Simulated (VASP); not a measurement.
# TiPd (Pm-3m) in VASP: a series of runs, part 2 of 2

VASP 6.6.1. Earlier steps stand in the parts before.

## 4. Single point, PBEsol, collinear spin, zero start

File INCAR:

```
SYSTEM = TiPd
  PREC = Accurate
  ENCUT = 520
  EDIFF = 1E-6
  ISMEAR = -1
  SIGMA = 0.05
  LREAL = .False.
  LASPH = .True.
  NELM = 150
  ALGO = Normal
  ISIF = 2
  LWAVE = .False.
  LCHARG = .False.
  ISPIN = 2
  MAGMOM = 0 0
  LORBIT = 11
  NUPDOWN = 0.0
  LMAXMIX = 4
  GGA = PS
  NBANDS = 22
```

File KPOINTS:

```
regular mesh
0
Gamma
  10 10 10
  0 0 0
```

File POSCAR:

```
TiPd
1.0
    3.1800000000      0.0000000000      0.0000000000
    0.0000000000      3.1800000000      0.0000000000
    0.0000000000      0.0000000000      3.1800000000
Ti Pd
1 1
Direct
    0.5000000000      0.5000000000      0.5000000000
    0.0000000000      0.0000000000      0.0000000000
```

Potentials or basis: VASP PAW PBE potentials, release 64 (Ti_sv, Pd).

Started as:

```
cat potpaw_PBE.64/Ti_sv/POTCAR potpaw_PBE.64/Pd/POTCAR > POTCAR
mpirun -np 1 vasp_std > vasp.out
```

OUTCAR:

```text
SYSTEM = TiPd
   PREC = Accurate
   ENCUT = 520
   EDIFF = 1E-6
   ISMEAR = -1
   LREAL = .False.
   LASPH = .True.
   NELM = 150
   ISIF = 2
   ISPIN = 2
   LORBIT = 11
   NUPDOWN = 0.0
   GGA = PS

 ion  position               nearest neighbor table
   1  0.500  0.500  0.500-   2 2.75   2 2.75   2 2.75   2 2.75   2 2.75   2 2.75   2 2.75   2 2.75

   2  0.000  0.000  0.000-   1 2.75   1 2.75   1 2.75   1 2.75   1 2.75   1 2.75   1 2.75   1 2.75

  LATTYP: Found a simple cubic cell.
 ALAT       =     3.1800000000

  Lattice vectors:

 A1 = (   3.1800000000,   0.0000000000,   0.0000000000)
 A2 = (   0.0000000000,   3.1800000000,   0.0000000000)
 A3 = (   0.0000000000,   0.0000000000,   3.1800000000)

Analysis of symmetry for initial positions (statically):
=====================================================================
 Subroutine PRICEL returns:
 Original cell was already a primitive cell.

 Routine SETGRP: Setting up the symmetry group for a
 simple cubic supercell.

 Subroutine GETGRP returns: Found 48 space group operations
 (whereof 48 operations were pure point group operations)
 out of a pool of 48 trial point group operations.

The static configuration has the point symmetry O_h .

Analysis of symmetry for dynamics (positions and initial velocities):
=====================================================================
 Subroutine PRICEL returns:
 Original cell was already a primitive cell.

 Routine SETGRP: Setting up the symmetry group for a
 simple cubic supercell.

 Subroutine GETGRP returns: Found 48 space group operations
 (whereof 48 operations were pure point group operations)
 out of a pool of 48 trial point group operations.

The dynamic configuration has the point symmetry O_h .

Analysis of structural, dynamic, and magnetic symmetry:
=====================================================================
 Subroutine PRICEL returns:
 Original cell was already a primitive cell.

 Routine SETGRP: Setting up the symmetry group for a
 simple cubic supercell.

 Subroutine GETGRP returns: Found 48 space group operations
 (whereof 48 operations were pure point group operations)
 out of a pool of 48 trial point group operations.

The overall configuration has the point symmetry O_h .

 Subroutine INISYM returns: Found 48 space group operations
 (whereof 48 operations are pure point group operations),
 and found     1 'primitive' translations

----------------------------------------------------------------------------------------

                                     Primitive cell

  volume of cell :      32.1574

  direct lattice vectors                    reciprocal lattice vectors
     3.180000000  0.000000000  0.000000000     0.314465409  0.000000000  0.000000000
     0.000000000  3.180000000  0.000000000     0.000000000  0.314465409  0.000000000
     0.000000000  0.000000000  3.180000000     0.000000000  0.000000000  0.314465409

  length of vectors
     3.180000000  3.180000000  3.180000000     0.314465409  0.314465409  0.314465409

  position of ions in fractional coordinates (direct lattice)
     0.500000000  0.500000000  0.500000000
     0.000000000  0.000000000  0.000000000

  ion indices of the primitive-cell ions
   primitive index   ion index
                 1           1
                 2           2

----------------------------------------------------------------------------------------
[... 62 lines left out ...]
   ISTART =      0    job   : 0-new  1-cont  2-samecut
   ICHARG =      2    charge: 1-file 2-atom 10-const
   ISPIN  =      2    spin polarized calculation?
   LNONCOLLINEAR =      F non collinear calculations
   LSORBIT =      F    spin-orbit coupling
   LASPH  =      T    aspherical Exc in radial PAW
   ENCUT  =  520.0 eV  38.22 Ry    6.18 a.u.   5.91  5.91  5.91*2*pi/ulx,y,z
   NELM   =    150;   NELMIN=  2; NELMDL= -5     # of ELM steps
   EDIFF  = 0.1E-05   stopping-criterion for ELM
   LREAL  =      F    real-space projection
   EDIFFG = 0.1E-04   stopping-criterion for IOM
   NSW    =      0    number of steps for IOM
   IBRION =     -1    ionic relax: 0-MD 1-quasi-New 2-CG
   NFREE  =      0    steps in history (QN), initial steepest desc. (CG)
   ISIF   =      2    stress and relaxation
   ISYM   =      2    0-nonsym 1-usesym 2-fastsym
   POTIM  = 0.5000    time-step for ionic-motion
   TEBEG  =    0.0;   TEEND  =   0.0 temperature during run
   PSTRESS=    0.0 pullay stress
   NELECT =      22.0000    total number of electrons
   NUPDOWN=       0.0000    fix difference up-down
   EMIN   =  10.00;   EMAX   =-10.00  energy-range for DOS
   EFERMI =   0.00;   METHOD = LEGACY
   ISMEAR =    -1;   SIGMA  =   0.05  broadening in eV -4-tet -1-fermi 0-gaus
   EFERMI_NEDOS =   21; number of points for ismear=-14 and -15
   IALGO  =     38    algorithm
   IMIX   =      4    mixing-type and parameters
     AMIX     =   0.40;   BMIX     =  1.00
     AMIX_MAG =   1.60;   BMIX_MAG =  1.00
  volume/ion in A,a.u.               =      16.08       108.50
  Fermi-wavevector in a.u.,A,eV,Ry     =   1.442520  2.725968 28.311885  2.080865
  Thomas-Fermi vector in A             =   2.561031
   LORBIT       =     11    0 simple, 1 ext, 2 COOP (PROOUT), +10 PAW based schemes
   GGA     = PS    functional components
   LHFCALC =     F    Hartree Fock is set to
   AEXX    =    0.0000 exact exchange contribution
   IVDW    =     0    specifies the selected vdW correction
   LEPSILON=     F    determine dielectric tensor
   LRPA    =     F    only Hartree local field effects (RPA)
 spin polarized calculation
  energy-cutoff  :      520.00
  volume of cell :       32.16
 maximum number of plane-waves:       912
 NGX is ok and might be reduce to    24
   NGX = 11   NGY = 11   NGZ = 11

 number of electron      21.9999991 magnetization      -0.0000000

 number of electron      21.9999991 magnetization       0.0000000

 Free energy of the ion-electron system (eV)
  ---------------------------------------------------
  ext. energy  EPLUGINS =         0.00000000
  ---------------------------------------------------
  free energy    TOTEN  =       -15.23874023 eV

  energy without entropy =      -15.21718898  energy(sigma->0) =      -15.22796460

 E-fermi :   9.4655     XC(G=0): -12.4467

 val. band max:        9.4624107645   @ k =   0.5000   0.2000   0.1000
 cond. band min:       9.4997839861   @ k =   0.5000   0.5000   0.1000
 fundamental gap:      0.0373732217
 Fermi energy:         9.4655488198

 spin component 1

 k-point     1 :       0.0000    0.0000    0.0000
  band No.  band energies     occupation
      1     -47.8597      1.00000
      2     -24.1068      1.00000
      3     -24.1068      1.00000
      4     -24.1068      1.00000
      5       2.1681      1.00000
      6       4.4070      1.00000
[... 589 lines left out ...]
     21      25.5770      0.00000
     22      25.8546      0.00000

 [... further k-points ...]

 spin component 2

 k-point     1 :       0.0000    0.0000    0.0000
  band No.  band energies     occupation
      1     -47.8597      1.00000
      2     -24.1068      1.00000
      3     -24.1068      1.00000
      4     -24.1068      1.00000
      5       2.1681      1.00000
      6       4.4070      1.00000
[... 589 lines left out ...]
     21      25.5770      0.00000
     22      25.8546      0.00000

 [... further k-points ...]
[... 5 lines left out ...]
  --------------------------------------------------------------------------------------
  -------------------------------------------------------------------------------------
  Total       -1.4104184     -1.4104184     -1.4104184     -0.0000000      0.0000000     -0.0000000
  in kB      -70.2711713    -70.2711713    -70.2711713     -0.0000000      0.0000000     -0.0000000
  external PRESSURE =     -70.2711713 kB  Pullay stress =       0.0000000 kB

 VOLUME and BASIS-vectors are now :
 -----------------------------------------------------------------------------
  energy-cutoff  :      520.00
  volume of cell :       32.16
      direct lattice vectors                 reciprocal lattice vectors
     3.180000000  0.000000000  0.000000000     0.314465409  0.000000000  0.000000000
     0.000000000  3.180000000  0.000000000     0.000000000  0.314465409  0.000000000
     0.000000000  0.000000000  3.180000000     0.000000000  0.000000000  0.314465409

 POSITION                                       TOTAL-FORCE (eV/Angst)
 -----------------------------------------------------------------------------------
      1.59000      1.59000      1.59000         0.000000      0.000000      0.000000
      0.00000      0.00000      0.00000         0.000000      0.000000      0.000000
 -----------------------------------------------------------------------------------
    total drift:                                0.000000      0.000000     -0.000000

  FREE ENERGIE OF THE ION-ELECTRON SYSTEM (eV)
  ---------------------------------------------------
  free  energy   TOTEN  =       -15.2387402267 eV

  energy  without entropy=      -15.2171889785  energy(sigma->0) =      -15.22796460

 total charge

# of ion       s       p       d       tot
------------------------------------------
    1        2.216   6.131   1.780  10.127
    2        0.604   0.516   8.441   9.561
--------------------------------------------------
tot          2.820   6.647  10.221  19.688

 magnetization (x)

# of ion       s       p       d       tot
------------------------------------------
    1       -0.000   0.000   0.000  -0.000
    2       -0.000   0.000   0.000   0.000
--------------------------------------------------
tot         -0.000   0.000   0.000  -0.000
```

stdout:

```text
POSCAR found type information on POSCAR TiPd
 POSCAR found :  2 types and       2 ions
 scaLAPACK will be used
 -----------------------------------------------------------------------------
|                                                                             |
|                                                                             |
|     You enforced a specific xc type in the INCAR file but a different       |
|     I HOPE YOU KNOW WHAT YOU ARE DOING!                                     |
|                                                                             |
 -----------------------------------------------------------------------------

 LDA part: xc-table for (Slater+PW92), standard interpolation
 POSCAR, INCAR and KPOINTS ok, starting setup
 FFT: planning ... GRIDC
 FFT: planning ... GRID_SOFT
 FFT: planning ... GRID
 WAVECAR not read
 entering main loop
```

Wall time 74 s (1 thread of AMD EPYC 7R43 (Zen 3), shared host); peak memory 0.16 GiB.

What came out:

```
Free energy                                           : -15.2387 eV
Pressure                                              : -7.0 GPa
Net moment                                            : 0.00 μB per cell
Valence electrons inside the program's atomic spheres : Ti 10.13; Pd 9.56
```

Caveat: the PAW data sets were made with another functional, which shifts forces and pressure a little; the total moment is fixed, so each spin has its own Fermi level.

## 5. The runs side by side

| spin | fixed moment (μB) | pressure (GPa) | moment (μB) |
| --- | --- | --- | --- |
| collinear, ferromagnetic start | 2.8 | 0.3 | 2.80 |
| off | - | -7.0 | - |
| collinear, zero start | 0.0 | -7.0 | 0.00 |

Alike in all rows: task single point; level PBEsol; potentials or basis VASP PAW PBE potentials, release 64 (Ti_sv, Pd); cell as given; k mesh 10 × 10 × 10; cutoff (eV) 520; smearing fermi-dirac 0.05 eV.

Caveats: the PAW data sets were made with another functional, which shifts forces and pressure a little; the total moment is fixed, so each spin has its own Fermi level (some runs).

Total energies depend on the potentials used, so only differences within one code and one set of settings carry meaning.
